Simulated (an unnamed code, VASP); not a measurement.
# HfO2: VASP beside the unnamed code, part 2 of 2

One calculation is typed for both programs; each brings its own data sets. How far apart do they land? The structure shown is the end of the unnamed-code relaxation below.

VASP 6.6.1 and the unnamed code.

So far: The structure; the unnamed code: relaxation, PBEsol; VASP: single point, PBEsol, pair 1; Side by side; Other set-ups.

### 7. VASP: single point, PBEsol, pair 2

Level of this step: PBEsol; plane waves and PAW (O, Hf_pv) (VASP).

The same cell, functional and mesh now go to VASP, with its own data sets.

Contents of INCAR:

```
SYSTEM = HfO2
PREC = Accurate
ENCUT = 600
EDIFF = 1E-06
NELM = 120
ISMEAR = 0
SIGMA = 0.01
LREAL = .FALSE.
ALGO = Normal
GGA = PS
NBANDS = 17
LASPH = .TRUE.
LORBIT = 11
LWAVE = .FALSE.
LCHARG = .FALSE.
ISIF = 2
GGA_COMPAT = .FALSE.
EFERMI = MIDGAP
KPAR = 2
```

Contents of POSCAR:

```
HfO2
1.0
    0.0000000000      2.5263569484      2.4970319079
    2.5263569484      0.0000000000      2.4970319079
    2.5263569484      2.5263569484      0.0000000000
O Hf
2 1
Direct
    0.2500000000      0.2500000000      0.2500000000
    0.7500000000      0.7500000000      0.7500000000
    0.0000000000      0.0000000000      0.0000000000
```

Contents of KPOINTS:

```
Automatic mesh
0
Gamma
8 8 8
0 0 0
```

PAW data sets: O and Hf_pv (PBE family, release 64).

The run is started by

```console
$ mpirun -np 2 vasp_std
```

Numbers of over 12 decimals in the logs are rounded to 6 here.

What it wrote:

```text
[banner, memory and clock lines left out]
running    2 mpi-ranks, on    1 nodes
[...]
[... a notice as in an earlier step ...]

 LDA part: xc-table for (Slater+PW92), standard interpolation
 POSCAR, INCAR and KPOINTS ok, starting setup
[...]
entering main loop
       N       E                     dE             d eps       ncg     rms          rms(c)
DAV:   1     0.989695404361E+02    0.98970E+02   -0.13995E+04  2006   0.144E+03
DAV:   2    -0.329212049178E+02   -0.13189E+03   -0.12743E+03  2610   0.312E+02
DAV:   3    -0.368352573509E+02   -0.39141E+01   -0.39049E+01  2396   0.490E+01
DAV:   4    -0.368577579842E+02   -0.22501E-01   -0.22494E-01  2496   0.404E+00
[...]
DAV:  11    -0.316362667114E+02    0.68213E-05   -0.15313E-04  2320   0.105E-01    0.150E-01
DAV:  12    -0.316362705330E+02   -0.38216E-05   -0.23831E-05  2230   0.359E-02    0.328E-02
DAV:  13    -0.316362709815E+02   -0.44855E-06   -0.71525E-07  1764   0.746E-03
   1 F= -.31636271E+02 E0= -.31636271E+02  d E =0.000000E+00
```

OUTCAR, selected parts (step 7):

```text
  Total       -0.8234633     -0.8234633      0.2920837      0.0000000     -0.0000000     -0.0000000
  in kB      -41.3915151    -41.3915151     14.6816352      0.0000000     -0.0000000     -0.0000000
  external PRESSURE =     -22.7004650 kB  Pullay stress =       0.0000000 kB

 POSITION                                       TOTAL-FORCE (eV/Angst)
 -----------------------------------------------------------------------------------
      1.26318      1.26318      1.24852        -0.000000     -0.000000     -0.000000
      3.78954      3.78954      3.74555         0.000000      0.000000      0.000000
      0.00000      0.00000      0.00000         0.000000     -0.000000     -0.000000
 -----------------------------------------------------------------------------------
    total drift:                                0.000000      0.000000      0.000000

  FREE ENERGIE OF THE ION-ELECTRON SYSTEM (eV)
  ---------------------------------------------------
  free  energy   TOTEN  =       -31.6362709815 eV

  energy  without entropy=      -31.6362709815  energy(sigma->0) =      -31.63627098

[... 1 part as in an earlier step ...]

[... 2 further parts left out ...]
[key lines of the parts left out:]
E-fermi :   6.2250
```

The run ends at a pressure of -2.27 GPa.

### 8. Side by side

What differs besides the data sets and the points named for the pairs above, as far as they apply: the data sets hold 38 valence electrons in the unnamed code (on its PAW soft_1 files) and 22 in VASP. Total energies have different zeros and are not compared.

Compared:

| quantity | unnamed code | VASP | difference |
| --- | --- | --- | --- |
| pressure (GPa) | 1.83 | -2.27 | +4.10 |
| gap on the k mesh (eV) | 3.613 | 3.635 | -0.022 |

A gap on the mesh is an upper bound, since the band edges may lie between its points; neither run holds spin-orbit coupling, which can move the band edges of a compound of Hf.

### 9. The unnamed code: relaxation, PBEsol

This run makes the geometry at which the two programs are then compared. The cell compared in this pair holds 31.66 Å³, against 31.87 Å³ for the pair before.

The structure compared here is the end of the unnamed-code relaxation.

Contents of input.yaml:

```yaml
crystal:
  lattice:
    - [0.0, 2.5263569484, 2.4718093634]
    - [2.5263569484, 0.0, 2.4718093634]
    - [2.5263569484, 2.5263569484, 0.0]
  atoms:
    - { symbol: O, position: [0.25, 0.25, 0.25] }
    - { symbol: O, position: [0.75, 0.75, 0.75] }
    - { symbol: Hf, position: [0.0, 0.0, 0.0] }
  conventional_axes: [[-1, 1, 1], [1, -1, 1], [1, 1, -1]]
kpoints:
  mp_grid: { grid: [8, 8, 8] }
hamiltonian:
  xc: pbesol
  pseudopotentials: { kind: paw, paw: { folder: soft_1 }, xc_functional: pbe }
scf:
  occupations: { method: fixed }
output:
  forces: true
  stress: true
  eigenvalues: true
relax:
  adjacent_minimum: "off"
  f_tol: 0.001
  max_steps: 60
  cell: { stress_tol: 0.01, fix: [c, angles] }
```

The run is started by

```console
$ dft run input.yaml --threads 4 --pin off --max-ram 10240MiB --backend cpu --events-out ev --progress --plain --runs-dir out
```

What it wrote:

```text
[...]
Crystal: 3 atoms, lattice volume = 31.553 Å³
Basis set: ecut = 420 eV, 609 PW (Γ), exchange–correlation on 48×48×48 points (8 copies of the dense FFT grid, shifted against one another)
Bands: 23, of which v1, the nominal top of the filled ones, is band 19 counted from 1 (18 counted from 0)
Symmetry: 16 space group operations
[...]
k-points: 59 of 512
[...]
--- Relaxed structure (4 steps of the walk, 4 accepted, 2 SCFs on fresh bases) ---
[...]
cell:  # Å, volume = 31.6594 Å³
    - [0.0, 2.530631, 2.4718093634]
    - [2.530631, 0.0, 2.4718093634]
    - [2.530631, 2.530631, 0.0]
  atoms:
    - { symbol: O, position: [0.250000, 0.250000, 0.25] }
    - { symbol: O, position: [0.750000, 0.750000, 0.750000] }
    - { symbol: Hf, position: [0, 0, 0] }
[key lines of the parts left out:]
SCF converged after 6 iterations
Free energy (F): -16725.828492 eV
Fermi energy:    15.414535 eV
P = ⅓ Tr σ = 3.7213 GPa (37.213 kbar)
```

Wall time 3.4 s (4 threads of Arm Neoverse V2, shared host); peak memory 0.35 GiB.

### 10. VASP: single point, PBEsol, pair 3

The same cell, functional and mesh now go to VASP, with its own data sets.

INCAR is that of step 7.

Contents of POSCAR:

```
HfO2
1.0
    0.0000000000      2.5306310355      2.4718093634
    2.5306310355      0.0000000000      2.4718093634
    2.5306310355      2.5306310355      0.0000000000
O Hf
2 1
Direct
    0.2500000000      0.2500000000      0.2500000000
    0.7500000000      0.7500000000      0.7500000000
    0.0000000000      0.0000000000      0.0000000000
```

KPOINTS is that of step 7.

The run is started by

```console
$ mpirun -np 2 vasp_std
```

What it wrote:

```text
[... set-up lines as in an earlier step ...]
 entering main loop
       N       E                     dE             d eps       ncg     rms          rms(c)
DAV:   1     0.101952694751E+03    0.10195E+03   -0.13780E+04  2014   0.143E+03
DAV:   2    -0.327035562217E+02   -0.13466E+03   -0.13056E+03  2626   0.316E+02
DAV:   3    -0.368156729678E+02   -0.41121E+01   -0.40999E+01  2306   0.503E+01
DAV:   4    -0.368404961251E+02   -0.24823E-01   -0.24817E-01  2598   0.421E+00
[...]
DAV:  11    -0.316242562458E+02    0.68933E-05   -0.15656E-04  2327   0.107E-01    0.140E-01
DAV:  12    -0.316242602852E+02   -0.40394E-05   -0.23838E-05  2227   0.360E-02    0.372E-02
DAV:  13    -0.316242607468E+02   -0.46163E-06   -0.73265E-07  1739   0.759E-03
   1 F= -.31624261E+02 E0= -.31624261E+02  d E =0.000000E+00
```

Hardware: 2 MPI ranks of AMD EPYC 9R45 (Zen 5), shared host.

From OUTCAR (step 10):

```text
  Total       -0.8377571     -0.8377571      1.4129813      0.0000000     -0.0000000     -0.0000000
  in kB      -42.3961182    -42.3961182     71.5063084      0.0000000     -0.0000000     -0.0000000
  external PRESSURE =      -4.4286427 kB  Pullay stress =       0.0000000 kB

 POSITION                                       TOTAL-FORCE (eV/Angst)
 -----------------------------------------------------------------------------------
      1.26532      1.26532      1.23590        -0.000000     -0.000000      0.000000
      3.79595      3.79595      3.70771         0.000000      0.000000     -0.000000
      0.00000      0.00000      0.00000        -0.000000     -0.000000     -0.000000
 -----------------------------------------------------------------------------------
    total drift:                                0.000000      0.000000      0.000000

  FREE ENERGIE OF THE ION-ELECTRON SYSTEM (eV)
  ---------------------------------------------------
  free  energy   TOTEN  =       -31.6242607468 eV

  energy  without entropy=      -31.6242607468  energy(sigma->0) =      -31.62426075

[... 1 part as in an earlier step ...]

[... 2 further parts left out ...]
[key lines of the parts left out:]
E-fermi :   6.3265
```

The run ends at a pressure of -0.44 GPa.

### 11. Comparison

What differs besides the data sets and the points named for the pairs above, as far as they apply: the data sets hold 38 valence electrons in the unnamed code (on its PAW soft_1 files) and 22 in VASP. Total energies have different zeros and are not compared.

The two programs side by side:

| quantity | unnamed code | VASP | difference |
| --- | --- | --- | --- |
| pressure (GPa) | 3.72 | -0.44 | +4.16 |
| gap on the k mesh (eV) | 3.517 | 3.528 | -0.011 |

A gap on the mesh is an upper bound, since the band edges may lie between its points; neither run holds spin-orbit coupling, which can move the band edges of a compound of Hf.

### 12. What came out

```json
{"difference in pressure (single point, PBEsol, pair 1)": "4.3 GPa", "difference in pressure (single point, PBEsol, pair 2)": "4.1 GPa", "difference in pressure (single point, PBEsol, pair 3)": "4.2 GPa"}
```

What this shows: The difference in pressure is 4.3 GPa (single point, PBEsol, pair 1), beyond the 1 GPa picked in this series as the mark of a large difference. The data sets hold unlike numbers of valence electrons (38 in the unnamed code and 22 in VASP), so part of the differences may come from the potentials. Single point, PBEsol, pair 1, VASP with the data sets O and Hf_sv: the difference in pressure goes from 4.3 to 3.1 GPa; the difference in gap on the k mesh goes from -0.0075 to -0.010 eV. What causes the difference of the single point, PBEsol, pair 2 pair stays open here. What causes the difference of the single point, PBEsol, pair 3 pair stays open here. 5 further pairs of this series are not shown here. Such differences can come from data sets, numerical settings and the points named under the comparisons, not from the functional's error against experiment.

[Lines on the potential files, build, host, timing and source positions are cut from VASP's logs without a mark.]

[Logs are printed without paths, hosts, clocks, repeated set-up lines and the standing remarks that a program may print on its own settings, such as how far it seeks lower states.]

[Hosts, paths, dates, database ids (printed as entryN), source tags and the programs' standing remarks are cut or masked in the printed files.]

[VASP runs that did not converge can be left out without a line of their own.]
